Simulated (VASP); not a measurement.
# MgCdS2 (P1) in VASP: a series of runs

MgCdS2 is run at these levels: PBEsol; tasks: single point.

All numbers are computed with VASP 6.6.1; they aren't measurements. Logs are shortened: lines on timing, memory, paths and dates and some standing lists are left out, and cuts for length are marked.

## (1) The cell of the first run

The typed cell holds 4 atoms: a = 3.795 Å, b = 3.798 Å, c = 5.371 Å, α = 88.06°, β = 90.92°, γ = 92.22°.

## (2) Single point, PBEsol

Input file INCAR:

```
PREC = Accurate
ENCUT = 600
EDIFF = 1E-6
ISMEAR = 0
SIGMA = 0.01
LREAL = False
LASPH = True
NELM = 120
ALGO = Normal
ISIF = 2
LWAVE = False
LCHARG = True
GGA = PS
LELF = True
LVHAR = True
NBANDS = 21
GGA_COMPAT = False
```

Input file KPOINTS:

```
Automatic mesh
0
Gamma
  4 4 4
```

Input file POSCAR:

```
MgCdS2
1.0
    3.7944100000     -0.0733200000     -0.0298600000
   -0.0733200000      3.7970600000      0.0639000000
   -0.0422300000      0.0903800000      5.3696700000
Mg Cd S
1 1 2
Direct
    0.4988900000      0.5035800000      0.5038900000
    0.9960400000      0.9968700000      0.9996000000
    0.9902068207      0.0049088459      0.4980518803
    0.4985000000      0.5056300000      0.0016100000
```

Potentials or basis: VASP PAW PBE potentials, release 64 (Mg, Cd, S).

Started as:

```
> cat potpaw_PBE.64/Mg/POTCAR potpaw_PBE.64/Cd/POTCAR potpaw_PBE.64/S/POTCAR > POTCAR
> mpirun -np 1 vasp_std > vasp.out
```

OUTCAR:

```text
PREC = Accurate
   ENCUT = 600
   EDIFF = 1E-6
   ISMEAR = 0
   LREAL = False
   LASPH = True
   NELM = 120
   ISIF = 2
   GGA = PS

 ion  position               nearest neighbor table
   1  0.499  0.504  0.504-   3 2.61   3 2.65   4 2.67   4 2.70   3 2.71   3 2.76
   2  0.996  0.997  1.000-   4 2.60   4 2.66   3 2.68   3 2.69   4 2.72   4 2.75
   3  0.990  0.005  0.498-   1 2.61   1 2.65   2 2.68   2 2.69   1 2.71   1 2.76
   4  0.498  0.506  0.002-   2 2.60   2 2.66   1 2.67   1 2.70   2 2.72   2 2.75

  LATTYP: Found a triclinic cell.
 ALAT       =     3.7983053690
 B/A-ratio  =     2.4100005682
 C/A-ratio  =     3.6238183196
 COS(alpha) =     0.0048480626
 COS(beta)  =     0.5675937642
 COS(gamma) =     0.8100476306

  Lattice vectors:

 A1 = (   0.0733200000,  -3.7970600000,  -0.0639000000)
 A2 = (   0.1044100000,  -7.5037400000,   5.2418700000)
 A3 = (  -3.5633100000,  -7.7015600000, -10.8372800000)

Analysis of symmetry for initial positions (statically):
=====================================================================
 Subroutine PRICEL returns:
 Original cell was already a primitive cell.

 Routine SETGRP: Setting up the symmetry group for a
 triclinic supercell.

 Subroutine GETGRP returns: Found  1 space group operations
 (whereof  1 operations were pure point group operations)
 out of a pool of  2 trial point group operations.

The static configuration has the point symmetry C_1 .

Analysis of symmetry for dynamics (positions and initial velocities):
=====================================================================
 Subroutine PRICEL returns:
 Original cell was already a primitive cell.

 Routine SETGRP: Setting up the symmetry group for a
 triclinic supercell.

 Subroutine GETGRP returns: Found  1 space group operations
 (whereof  1 operations were pure point group operations)
 out of a pool of  2 trial point group operations.

The dynamic configuration has the point symmetry C_1 .

 Subroutine INISYM returns: Found  1 space group operations
 (whereof  1 operations are pure point group operations),
 and found     1 'primitive' translations

----------------------------------------------------------------------------------------

                                     Primitive cell

  volume of cell :      77.3089

  direct lattice vectors                    reciprocal lattice vectors
     3.794410000 -0.073320000 -0.029860000     0.263658963  0.005057706  0.001988428
    -0.073320000  3.797060000  0.063900000     0.005057703  0.263533294 -0.004395904
[... 89 lines left out ...]
   EDIFF  = 0.1E-05   stopping-criterion for ELM
   LREAL  =      F    real-space projection
   EDIFFG = 0.1E-04   stopping-criterion for IOM
   NSW    =      0    number of steps for IOM
   IBRION =     -1    ionic relax: 0-MD 1-quasi-New 2-CG
   NFREE  =      0    steps in history (QN), initial steepest desc. (CG)
   ISIF   =      2    stress and relaxation
   ISYM   =      2    0-nonsym 1-usesym 2-fastsym
   POTIM  = 0.5000    time-step for ionic-motion
   TEBEG  =    0.0;   TEEND  =   0.0 temperature during run
   PSTRESS=    0.0 pullay stress
   NELECT =      26.0000    total number of electrons
   NUPDOWN=      -1.0000    fix difference up-down
   EMIN   =  10.00;   EMAX   =-10.00  energy-range for DOS
   EFERMI =   0.00;   METHOD = LEGACY
   ISMEAR =     0;   SIGMA  =   0.01  broadening in eV -4-tet -1-fermi 0-gaus
   EFERMI_NEDOS =   21; number of points for ismear=-14 and -15
   IALGO  =     38    algorithm
   IMIX   =      4    mixing-type and parameters
     AMIX     =   0.40;   BMIX     =  1.00
     AMIX_MAG =   1.60;   BMIX_MAG =  1.00
  volume/ion in A,a.u.               =      19.33       130.43
  Fermi-wavevector in a.u.,A,eV,Ry     =   1.138473  2.151402 17.634798  1.296121
  Thomas-Fermi vector in A             =   2.275178
   LORBIT       =      0    0 simple, 1 ext, 2 COOP (PROOUT), +10 PAW based schemes
   GGA     = PS    functional components
   LHFCALC =     F    Hartree Fock is set to
   AEXX    =    0.0000 exact exchange contribution
   IVDW    =     0    specifies the selected vdW correction
   LEPSILON=     F    determine dielectric tensor
   LRPA    =     F    only Hartree local field effects (RPA)
 non-spin polarized calculation
 Gauss-broadening in eV      SIGMA  =   0.01
  energy-cutoff  :      600.00
  volume of cell :       77.31
 maximum number of plane-waves:      2598
   NGX = 15   NGY = 15   NGZ = 21

 number of electron      26.0000001 magnetization

 Free energy of the ion-electron system (eV)
  ---------------------------------------------------
  ext. energy  EPLUGINS =         0.00000000
  ---------------------------------------------------
  free energy    TOTEN  =       -15.53341164 eV

  energy without entropy =      -15.53325909  energy(sigma->0) =      -15.53333537

 E-fermi :   3.5588     XC(G=0): -10.1687

 val. band max:        3.5530032288   @ k =  -0.0000   0.5000   0.5000
 cond. band min:       3.5635703215   @ k =   0.5000   0.5000   0.0000
 fundamental gap:      0.0105670928
 Fermi energy:         3.5587639308

 k-point     1 :       0.0000    0.0000    0.0000
  band No.  band energies     occupation
      1      -9.5761      2.00000
      2      -8.3803      2.00000
      3      -4.4067      2.00000
      4      -4.2421      2.00000
      5      -4.1587      2.00000
      6      -4.1345      2.00000
[... 565 lines left out ...]
     20      11.4344      0.00000
     21      11.5719      0.00000

 [... further k-points ...]

------------------------ aborting loop because EDIFF is reached ----------------------------------------

  FORCE on cell =-STRESS in cart. coord.  units (eV):
  Direction    XX          YY          ZZ          XY          YZ          ZX
  --------------------------------------------------------------------------------------
  -------------------------------------------------------------------------------------
  Total       -0.8088483     -0.8596473     -1.1864364      0.7106140     -0.6232930      0.2623265
  in kB      -16.7628631    -17.8156385    -24.5881335     14.7270200    -12.9173479      5.4365485
  external PRESSURE =     -19.7222117 kB  Pullay stress =       0.0000000 kB

 VOLUME and BASIS-vectors are now :
 -----------------------------------------------------------------------------
  energy-cutoff  :      600.00
  volume of cell :       77.31
      direct lattice vectors                 reciprocal lattice vectors
     3.794410000 -0.073320000 -0.029860000     0.263658963  0.005057706  0.001988428
    -0.073320000  3.797060000  0.063900000     0.005057703  0.263533294 -0.004395904
    -0.042230000  0.090380000  5.369670000     0.001405984 -0.003107966  0.186294553

 POSITION                                       TOTAL-FORCE (eV/Angst)
 -----------------------------------------------------------------------------------
      1.83479      1.92109      2.72300        -0.044597     -0.024662     -0.034030
      3.66408      3.80249      5.40148         0.078242      0.095945     -0.009173
      3.73586     -0.00895      2.64512         0.069330      0.033565      0.072724
      1.85437      1.88350      0.02607        -0.102976     -0.104849     -0.029521
 -----------------------------------------------------------------------------------
    total drift:                               -0.000208     -0.000014      0.000036

  FREE ENERGIE OF THE ION-ELECTRON SYSTEM (eV)
  ---------------------------------------------------
  free  energy   TOTEN  =       -15.5334116387 eV

  energy  without entropy=      -15.5332590919  energy(sigma->0) =      -15.53333537
```

stdout:

```text
POSCAR found type information on POSCAR MgCdS
 POSCAR found :  3 types and       4 ions
 scaLAPACK will be used
 -----------------------------------------------------------------------------
|                                                                             |
|                                                                             |
|     You enforced a specific xc type in the INCAR file but a different       |
|     I HOPE YOU KNOW WHAT YOU ARE DOING!                                     |
|                                                                             |
 -----------------------------------------------------------------------------

 LDA part: xc-table for (Slater+PW92), standard interpolation
 POSCAR, INCAR and KPOINTS ok, starting setup
 FFT: planning ... GRIDC
 FFT: planning ... GRID_SOFT
 FFT: planning ... GRID
 WAVECAR not read
 entering main loop
```

It took 69 s on 1 thread of Intel Xeon 8481C, shared host; peak memory 0.24 GiB.

What came out:

| Quantity | Value |
| --- | --- |
| Free energy | -15.5334 eV |
| Pressure | -2.0 GPa |
| Largest force | 0.150 eV/Å |
| Band gap on the k mesh | 0.01 eV (least direct gap 1.09 eV) |

Forces in eV/Å, atoms in the order of the input:
```
Mg  -0.045 -0.025 -0.034
Cd   0.078  0.096 -0.009
S    0.069  0.034  0.073
S   -0.103 -0.105 -0.030
```

Caveat: semilocal functionals underestimate gaps, and a narrow one can read as zero; the PAW data sets were made with another functional, which shifts forces and pressure a little.

## (3) Single point, PBEsol

Input file INCAR:

```
ALGO = Normal
EDIFF = 1E-6
ENCUT = 600
GGA = PS
GGA_COMPAT = F
ISIF = 2
ISMEAR = 0
LASPH = T
LCHARG = F
LREAL = F
LWAVE = F
NBANDS = 21
NELM = 120
PREC = Accurate
SIGMA = 0.01
```

Input file KPOINTS:

```
k-points
0
Gamma
  4 4 4
```

Changes to POSCAR since step 2:

```diff
@@ -10,3 +10,3 @@
     0.9960400000      0.9968700000      0.9996000000
-    0.9902068207      0.0049088459      0.4980518803
+    0.9967982948      0.0050352885      0.4980870299
     0.4985000000      0.5056300000      0.0016100000
```

Potentials or basis: VASP PAW PBE potentials, release 64 (Mg, Cd, S).

Started as:

```
> cat potpaw_PBE.64/Mg/POTCAR potpaw_PBE.64/Cd/POTCAR potpaw_PBE.64/S/POTCAR > POTCAR
> mpirun -np 1 vasp_std > vasp.out
```

OUTCAR:

```text
EDIFF = 1E-6
   ENCUT = 600
   GGA = PS
   ISIF = 2
   ISMEAR = 0
   LASPH = T
   LREAL = F
   NELM = 120
   PREC = Accurate

 ion  position               nearest neighbor table
   1  0.499  0.504  0.504-   3 2.63   3 2.63   4 2.67   4 2.70   3 2.73   3 2.75
   2  0.996  0.997  1.000-   4 2.60   4 2.66   3 2.68   3 2.69   4 2.72   4 2.75
   3  0.997  0.005  0.498-   1 2.63   1 2.63   2 2.68   2 2.69   1 2.73   1 2.75
   4  0.498  0.506  0.002-   2 2.60   2 2.66   1 2.67   1 2.70   2 2.72   2 2.75

  LATTYP: Found a triclinic cell.
 ALAT       =     3.7983053690
 B/A-ratio  =     2.4100005682
 C/A-ratio  =     3.6238183196
 COS(alpha) =     0.0048480626
 COS(beta)  =     0.5675937642
 COS(gamma) =     0.8100476306

  Lattice vectors:

 A1 = (   0.0733200000,  -3.7970600000,  -0.0639000000)
 A2 = (   0.1044100000,  -7.5037400000,   5.2418700000)
 A3 = (  -3.5633100000,  -7.7015600000, -10.8372800000)

Analysis of symmetry for initial positions (statically):
[... 173 lines left out ...]
  free energy    TOTEN  =       -15.53446496 eV

  energy without entropy =      -15.53430756  energy(sigma->0) =      -15.53438626

 E-fermi :   3.5583     XC(G=0): -10.1688

 val. band max:        3.5526088226   @ k =  -0.0000   0.5000   0.5000
 cond. band min:       3.5628952214   @ k =   0.5000   0.5000   0.0000
 fundamental gap:      0.0102863987
 Fermi energy:         3.5583132067

 k-point     1 :       0.0000    0.0000    0.0000
  band No.  band energies     occupation
      1      -9.5759      2.00000
      2      -8.3805      2.00000
      3      -4.4063      2.00000
      4      -4.2417      2.00000
      5      -4.1585      2.00000
      6      -4.1340      2.00000
[... 565 lines left out ...]
     20      11.4339      0.00000
     21      11.5721      0.00000

 [... further k-points ...]

------------------------ aborting loop because EDIFF is reached ----------------------------------------

  FORCE on cell =-STRESS in cart. coord.  units (eV):
  Direction    XX          YY          ZZ          XY          YZ          ZX
  --------------------------------------------------------------------------------------
  -------------------------------------------------------------------------------------
  Total       -0.8161264     -0.8696484     -1.1866617      0.7110065     -0.6225623      0.2628464
  in kB      -16.9136956    -18.0229043    -24.5928018     14.7351538    -12.9022045      5.4473227
  external PRESSURE =     -19.8431339 kB  Pullay stress =       0.0000000 kB

 VOLUME and BASIS-vectors are now :
 -----------------------------------------------------------------------------
  energy-cutoff  :      600.00
  volume of cell :       77.31
      direct lattice vectors                 reciprocal lattice vectors
     3.794410000 -0.073320000 -0.029860000     0.263658963  0.005057706  0.001988428
    -0.073320000  3.797060000  0.063900000     0.005057703  0.263533294 -0.004395904
    -0.042230000  0.090380000  5.369670000     0.001405984 -0.003107966  0.186294553

 POSITION                                       TOTAL-FORCE (eV/Angst)
 -----------------------------------------------------------------------------------
      1.83479      1.92109      2.72300        -0.011115     -0.003619     -0.034379
      3.66408      3.80249      5.40148         0.070337      0.095891     -0.008581
      3.76086     -0.00895      2.64512         0.015163      0.011037      0.071021
      1.85437      1.88350      0.02607        -0.074385     -0.103310     -0.028061
 -----------------------------------------------------------------------------------
    total drift:                               -0.000343      0.000025      0.000013

  FREE ENERGIE OF THE ION-ELECTRON SYSTEM (eV)
  ---------------------------------------------------
  free  energy   TOTEN  =       -15.5344649621 eV

  energy  without entropy=      -15.5343075611  energy(sigma->0) =      -15.53438626
```

Run time: 74 s. Hardware: 1 thread of Intel Xeon (Emerald Rapids), shared host; peak memory 0.24 GiB.

Results:

```
Free energy            : -15.5345 eV
Pressure               : -2.0 GPa
Largest force          : 0.130 eV/Å
Band gap on the k mesh : 0.01 eV (least direct gap 1.09 eV)
```

Forces on the atoms (eV/Å):
```
Mg  -0.011 -0.004 -0.034
Cd   0.070  0.096 -0.009
S    0.015  0.011  0.071
S   -0.074 -0.103 -0.028
```

Levels at points of the mesh, in eV from the valence-band top:
| k point | band 10 | band 11 | band 12 | band 13 | band 14 | band 15 | band 16 | band 17 |
| --- | --- | --- | --- | --- | --- | --- | --- | --- |
| (0.00, 0.00, 0.00) | -2.19 | -0.98 | -0.88 | -0.64 | 0.46 | 2.03 | 4.51 | 7.79 |
| (0.50, 0.00, 0.00) | -3.02 | -2.45 | -1.31 | -0.21 | 4.43 | 4.49 | 5.64 | 5.97 |
| (0.00, 0.50, 0.00) | -3.01 | -2.44 | -1.31 | -0.20 | 4.44 | 4.50 | 5.65 | 5.93 |
| (0.50, 0.50, 0.00) | -2.66 | -2.40 | -2.24 | -2.14 | 0.01 | 1.79 | 4.63 | 4.79 |
| (0.00, 0.00, 0.50) | -1.96 | -1.63 | -1.59 | -1.33 | 3.11 | 3.76 | 4.94 | 6.55 |
| (0.50, 0.00, 0.50) | -1.21 | -1.12 | -0.22 | -0.01 | 3.24 | 3.45 | 5.47 | 5.83 |
| (0.00, 0.50, 0.50) | -1.22 | -1.12 | -0.21 | 0.00 | 3.19 | 3.52 | 5.42 | 5.81 |
| (0.50, 0.50, 0.50) | -3.44 | -3.40 | -3.16 | -2.89 | 3.46 | 4.08 | 6.43 | 6.83 |

Caveat: semilocal functionals underestimate gaps, and a narrow one can read as zero; the PAW data sets were made with another functional, which shifts forces and pressure a little.
